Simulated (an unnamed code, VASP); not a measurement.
**Cross-check of MnAs between VASP and the unnamed code**

Wanted: the spread between two codes on one cell, functional and k mesh. The cell is taken from a series of VASP runs on this material, whose earlier steps may have relaxed, scaled or displaced it; both programs get it as it stands.

Calculated with the unnamed code; plane waves, with VASP 6.6.1 beside it; relaxation of cell and atoms at PBE and relaxation of cell and atoms at PBE with D3(BJ).

### Step 1. The starting structure

The structure is hexagonal, space group P6_3/mmc (No. 194). The conventional cell has a = 3.647 Å, b = 3.647 Å, c = 5.502 Å, α = 90.00°, β = 90.00°, γ = 120.00°. As has 6 Mn at 2.52 Å nearest. Nearest to Mn lie 6 As at 2.52 Å and 2 Mn at 2.75 Å. Farther neighbours are not listed.

As a file:

```
As Mn
1.0
     3.64740    0.00000    0.00000
    -1.82370    3.15874    0.00000
     0.00000    0.00000    5.50233
As Mn
2 2
Direct
  0.33333 0.66667 0.25000
  0.66667 0.33333 0.75000
  0.00000 0.00000 0.50000
  0.00000 0.00000 0.00000
```

### Step 2. VASP: relaxation of cell and atoms, PBE

The relaxed volume is the usual yardstick between codes: its relative difference is about their pressure difference at one cell divided by the bulk modulus.

Lines of VASP's logs that name or quote its potential files are left out.

INCAR

```
SYSTEM = MnAs
PREC = Accurate
ENCUT = 450
EDIFF = 1E-06
NELM = 100
ISMEAR = 1
SIGMA = 0.15
LREAL = .FALSE.
ALGO = Normal
GGA = PE
NBANDS = 31
ISPIN = 2
MAGMOM = 0 0 4 4
LASPH = .TRUE.
LMAXMIX = 4
LORBIT = 11
LWAVE = .FALSE.
LCHARG = .FALSE.
KPAR = 8
IBRION = 2
NSW = 50
ISIF = 3
EDIFFG = -0.006
```

POSCAR

```
MnAs
1.0
    3.6474033398      0.0000000000      0.0000000000
   -1.8237016699      3.1587439501      0.0000000000
    0.0000000000      0.0000000000      5.5023339341
As Mn
2 2
Direct
    0.3333333333      0.6666666667      0.2500000000
    0.6666666667      0.3333333333      0.7500000000
    0.0000000000      0.0000000000      0.5000000000
    0.0000000000      0.0000000000      0.0000000000
```

KPOINTS

```
Automatic mesh
0
Gamma
12 12 6
0 0 0
```

PAW data sets: As and Mn_pv (PBE family, release 64).

Launch:

```console
$ mpirun -np 8 vasp_std
```

Numbers of over 12 decimals in the logs are rounded to 6 here.

What it wrote:

```text
[banner, memory and clock lines left out]
running    8 mpi-ranks, on    1 nodes
 distrk:  each k-point on    1 cores,    8 groups
 distr:  one band on    1 cores,    1 groups

 POSCAR found type information on POSCAR AsMn
 POSCAR found :  2 types and       4 ions
|                                                                             |
|           W    W    AA    RRRRR   N    N  II  N    N   GGGG   !!!           |
|           W    W   A  A   R    R  NN   N  II  NN   N  G    G  !!!           |
|           W    W  A    A  R    R  N N  N  II  N N  N  G       !!!           |
|           W WW W  AAAAAA  RRRRR   N  N N  II  N  N N  G  GGG   !            |
|           WW  WW  A    A  R   R   N   NN  II  N   NN  G    G                |
|           W    W  A    A  R    R  N    N  II  N    N   GGGG   !!!           |
|                                                                             |
|     For optimal performance we recommend to set                             |
|       NCORE = 2 up to number-of-cores-per-socket                            |
|     NCORE specifies how many cores store one orbital (NPAR=cpu/NCORE).      |
|     This setting can greatly improve the performance of VASP for DFT.       |
|     The default, NCORE=1 might be grossly inefficient on modern             |
|     multi-core architectures or massively parallel machines. Do your        |
|     Unfortunately you need to use the default for GW and RPA                |
|     calculations (for HF NCORE is supported but not extensively tested      |
|     yet).                                                                   |
|                                                                             |

 LDA part: xc-table for (Slater+PW92), standard interpolation
 POSCAR, INCAR and KPOINTS ok, starting setup
 FFT: planning ... GRIDC
 FFT: planning ... GRID_SOFT
 FFT: planning ... GRID
 WAVECAR not read
 entering main loop
       N       E                     dE             d eps       ncg     rms          rms(c)
DAV:   1     0.331730849295E+03    0.33173E+03   -0.17928E+04  9800   0.115E+03
DAV:   2    -0.116046990140E+02   -0.34334E+03   -0.32558E+03  9599   0.351E+02
DAV:   3    -0.303082342533E+02   -0.18704E+02   -0.18330E+02 11103   0.906E+01
DAV:   4    -0.305889114317E+02   -0.28068E+00   -0.28032E+00 10250   0.111E+01
DAV:   5    -0.305925297372E+02   -0.36183E-02   -0.36182E-02 11013   0.134E+00    0.192E+01
DAV:   6    -0.310870686444E+02   -0.49454E+00   -0.19766E+01 10348   0.494E+01    0.191E+01
DAV:   7    -0.282854482591E+02    0.28016E+01   -0.96697E+00 10383   0.348E+01    0.552E+00
DAV:   8    -0.282801263960E+02    0.53219E-02   -0.46861E-01 10243   0.423E+00    0.257E+00
DAV:   9    -0.282732258991E+02    0.69005E-02   -0.64950E-02 10677   0.203E+00    0.107E+00
DAV:  10    -0.282742038677E+02   -0.97797E-03   -0.94221E-03 10184   0.729E-01    0.391E-01
DAV:  11    -0.282750861935E+02   -0.88233E-03   -0.18613E-03 10372   0.323E-01    0.124E-01
DAV:  12    -0.282751180906E+02   -0.31897E-04   -0.24006E-04 10517   0.115E-01    0.483E-02
DAV:  13    -0.282751244061E+02   -0.63155E-05   -0.26865E-05 10348   0.331E-02    0.219E-02
DAV:  14    -0.282751268037E+02   -0.23977E-05   -0.78805E-06 10378   0.222E-02    0.592E-03
DAV:  15    -0.282751270841E+02   -0.28038E-06   -0.93967E-07  6684   0.606E-03
   1 F= -.28275127E+02 E0= -.28275856E+02  d E =-.282751E+02  mag=     5.5863
 curvature:   0.00 expect dE= 0.000E+00 dE for cont linesearch  0.000E+00
 trial: gam= 0.00000 g(F)=  0.415E-48 g(S)=  0.302E-03 ort = 0.000E+00 (trialstep = 0.100E+01)
 search vector abs. value=  0.302E-03
 bond charge predicted
       N       E                     dE             d eps       ncg     rms          rms(c)
DAV:   1    -0.282839334362E+02   -0.88066E-02   -0.82897E-02 10334   0.316E+00    0.914E-01
DAV:   2    -0.282857574830E+02   -0.18240E-02   -0.62358E-02 10565   0.298E+00    0.110E+00
DAV:   3    -0.282754471189E+02    0.10310E-01   -0.16226E-02 10446   0.157E+00    0.135E-01
DAV:   4    -0.282753072141E+02    0.13990E-03   -0.59103E-04  9851   0.118E-01    0.880E-02
DAV:   5    -0.282752180076E+02    0.89207E-04   -0.27959E-04 10922   0.134E-01    0.261E-02
DAV:   6    -0.282752159012E+02    0.21064E-05   -0.96437E-06  9858   0.220E-02    0.144E-02
DAV:   7    -0.282752131255E+02    0.27757E-05   -0.12844E-06  8327   0.734E-03    0.572E-03
DAV:   8    -0.282752125066E+02    0.61892E-06   -0.14565E-07  4936   0.283E-03
   2 F= -.28275213E+02 E0= -.28276056E+02  d E =-.854225E-04  mag=     5.5687
 trial-energy change:   -0.000085  1 .order   -0.000082   -0.000302    0.000137
 step:   0.6875(harm=  0.6875)  dis= 0.00000  next Energy=   -28.275231 (dE=-0.104E-03)
 bond charge predicted
       N       E                     dE             d eps       ncg     rms          rms(c)
DAV:   1    -0.282760861112E+02   -0.87299E-03   -0.80904E-03 10285   0.989E-01    0.285E-01
DAV:   2    -0.282762343027E+02   -0.14819E-03   -0.61366E-03 10579   0.933E-01    0.344E-01
DAV:   3    -0.282752434263E+02    0.99088E-03   -0.15518E-03 10481   0.487E-01    0.415E-02
DAV:   4    -0.282752338352E+02    0.95911E-05   -0.56699E-05  9844   0.360E-02    0.274E-02
DAV:   5    -0.282752285829E+02    0.52523E-05   -0.25491E-05 10957   0.414E-02    0.798E-03
DAV:   6    -0.282752288573E+02   -0.27441E-06   -0.87182E-07  5865   0.692E-03
   3 F= -.28275229E+02 E0= -.28276039E+02  d E =-.101773E-03  mag=     5.5738
 curvature:  -0.34 expect dE=-0.462E-06 dE for cont linesearch -0.945E-08
 trial: gam=-0.00509 g(F)=  0.743E-49 g(S)=  0.134E-05 ort = 0.288E-05 (trialstep = 0.938E+00)
 search vector abs. value=  0.132E-05
 reached required accuracy - stopping structural energy minimisation
```

OUTCAR, selected parts (step 2):

```text
ion  position               nearest neighbor table
   1  0.333  0.667  0.250-   3 2.52   4 2.52   3 2.52   4 2.52   3 2.52   4 2.52
   2  0.667  0.333  0.750-   3 2.52   4 2.52   3 2.52   4 2.52   3 2.52   4 2.52
   3  0.000  0.000  0.500-   1 2.52   2 2.52   1 2.52   2 2.52   2 2.52   1 2.52   4 2.75   4 2.75

  LATTYP: Found a hexagonal cell.
 ALAT       =     3.6474033398
 C/A-ratio  =     1.5085619608

 Subroutine GETGRP returns: Found 24 space group operations
 (whereof 12 operations were pure point group operations)

The static configuration has the point symmetry D_3d.
 The point group associated with its full space group is D_6h.

 Found     76 irreducible k-points:

   k-points           NKPTS =     76   k-points in BZ     NKDIM =     76   number of bands    NBANDS=     31

   dimension x,y,z NGX =    28 NGY =   28 NGZ =   40
   dimension x,y,z NGXF=    56 NGYF=   56 NGZF=   80

   ENCUT  =  450.0 eV  33.07 Ry    5.75 a.u.   6.31  6.31  9.52*2*pi/ulx,y,z

   NELECT =      36.0000    total number of electrons

 k-points in reciprocal lattice and weights: Automatic mesh
   0.00000000  0.00000000  0.00000000       0.001
   0.08333333 -0.00000000  0.00000000       0.007
   0.16666667 -0.00000000  0.00000000       0.007
   0.25000000 -0.00000000  0.00000000       0.007
   0.33333333  0.00000000  0.00000000       0.007
   0.41666667 -0.00000000  0.00000000       0.007
   0.50000000 -0.00000000  0.00000000       0.003
   0.08333333  0.08333333  0.00000000       0.007
   0.16666667  0.08333333  0.00000000       0.014
[...]
0.33333333  0.25000000  0.50000000       0.014
   0.33333333  0.33333333  0.50000000       0.002

 average (electrostatic) potential at core
       1 -47.3988       2 -47.3988       3 -67.3670       4 -67.3670

 E-fermi :   7.5424

 spin component 1
 k-point     1 :       0.0000    0.0000    0.0000
  band No.  band energies     occupation
    ...
     15       4.9385      1.00000
     16       4.9385      1.00000
     17       5.9846      1.00000
     18       5.9846      1.00000
     19       7.5135      0.65961
     20       8.1735     -0.00000
     21       8.1735     -0.00000
     22       9.3495     -0.00000
     23      10.7907      0.00000
     24      10.7907      0.00000
    ...

 k-point     2 :       0.0833   -0.0000    0.0000
  band No.  band energies     occupation
    ...
     15       4.8468      1.00000
     16       4.9739      1.00000
     17       5.9432      1.00000
     18       5.9813      1.00000
     19       7.4916      0.76948
     20       7.6544      0.02489
     21       8.0316     -0.00002
     22       9.4806     -0.00000
     23      10.0559     -0.00000
     24      10.7585      0.00000
    ...

 k-point     3 :       0.1667   -0.0000    0.0000
  band No.  band energies     occupation
    ...
     16       5.0737      1.00000
     17       5.8574      1.00000
     18       5.9724      1.00000
     19       6.7448      1.00000
     20       7.4170      0.99872
     21       7.6269      0.09731
     22       9.2001     -0.00000
     23       9.7407     -0.00000
     24      10.7686      0.00000
     25      12.7742      0.00000
    ...

 k-point     4 :       0.2500   -0.0000    0.0000
  band No.  band energies     occupation
    ...
     17       5.7741      1.00000
     18       5.9605      1.00000
     19       6.1327      1.00000
     20       7.0542      1.00002
     21       7.2539      1.01016
     22       8.4217     -0.00000
     23       9.8142     -0.00000
     24      10.8795      0.00000
     25      12.6534      0.00000
     26      14.1887      0.00000
    ...

 k-point     5 :       0.3333    0.0000    0.0000
  band No.  band energies     occupation
    ...
     17       5.7085      1.00000
     18       5.8240      1.00000
     19       5.9486      1.00000
     20       6.4312      1.00000
     21       6.9314      1.00000
     22       7.8316     -0.01003
     23       9.5208     -0.00000
     24      11.0234      0.00000
     25      12.5059      0.00000
     26      13.6108      0.00000
    ...

 k-point     6 :       0.4167   -0.0000    0.0000
  band No.  band energies     occupation
    ...
     18       5.6659      1.00000
     19       5.8342      1.00000
     20       5.9400      1.00000
     21       6.4456      1.00000
     22       7.5097      0.68001
     23       9.1671     -0.00000
     24      11.1322      0.00000
     25      12.4822      0.00000
     26      13.0032      0.00000
     27      13.9229      0.00000
    ...

  Total       -0.0050824     -0.0050824      0.0077298      0.0000000      0.0000000     -0.0000000
  in kB       -0.1287422     -0.1287422      0.1958040      0.0000000      0.0000000     -0.0000000
  external PRESSURE =      -0.0205601 kB  Pullay stress =       0.0000000 kB

  energy-cutoff  :      450.00
  volume of cell :       63.25
      direct lattice vectors                 reciprocal lattice vectors
     3.644621569  0.000000000  0.000000000     0.274376909  0.158411582 -0.000000000
    -1.822310784  3.156334866 -0.000000000     0.000000000  0.316823164  0.000000000
     0.000000000  0.000000000  5.498225629    -0.000000000  0.000000000  0.181876858

 POSITION                                       TOTAL-FORCE (eV/Angst)
 -----------------------------------------------------------------------------------
     -0.00000      2.10422      1.37456        -0.000000      0.000000      0.000000
      1.82231      1.05211      4.12367         0.000000      0.000000      0.000000
      0.00000      0.00000      2.74911         0.000000      0.000000      0.000000
      0.00000      0.00000      0.00000         0.000000      0.000000      0.000000
 -----------------------------------------------------------------------------------
    total drift:                               -0.000000      0.000000     -0.000000

  FREE ENERGIE OF THE ION-ELECTRON SYSTEM (eV)
  ---------------------------------------------------
  free  energy   TOTEN  =       -28.2752288573 eV

  energy  without entropy=      -28.2776594510  energy(sigma->0) =      -28.27603906

 reached required accuracy - stopping structural energy minimisation

 total charge
# of ion       s       p       d       tot
------------------------------------------
    1        1.215   1.539   0.063   2.817
    2        1.215   1.539   0.063   2.817
    3        0.293   6.270   5.123  11.687
    4        0.293   6.270   5.123  11.687
--------------------------------------------------
tot          3.016  15.619  10.372  29.008

 magnetization (x)
# of ion       s       p       d       tot
------------------------------------------
    1       -0.000  -0.124   0.007  -0.118
    2       -0.000  -0.124   0.007  -0.118
    3        0.031   0.024   2.807   2.861
    4        0.031   0.024   2.807   2.861
--------------------------------------------------
tot          0.061  -0.201   5.626   5.487

[... 6 further parts left out ...]
```

The magnetic state follows from one typed start and may not be the lowest. The run keeps the 24 symmetry operations of its start, so it cannot find a distortion of lower symmetry.

(Part 1 of 2 ends here.)

[Lines on the potential files, build, host, timing and source positions are cut from VASP's logs without a mark.]

[Logs are printed without paths, hosts, clocks, repeated set-up lines and the standing remarks that a program may print on its own settings, such as how far it seeks lower states.]

[Hosts, paths, dates, database ids (printed as entryN), source tags and the programs' standing remarks are cut or masked in the printed files.]
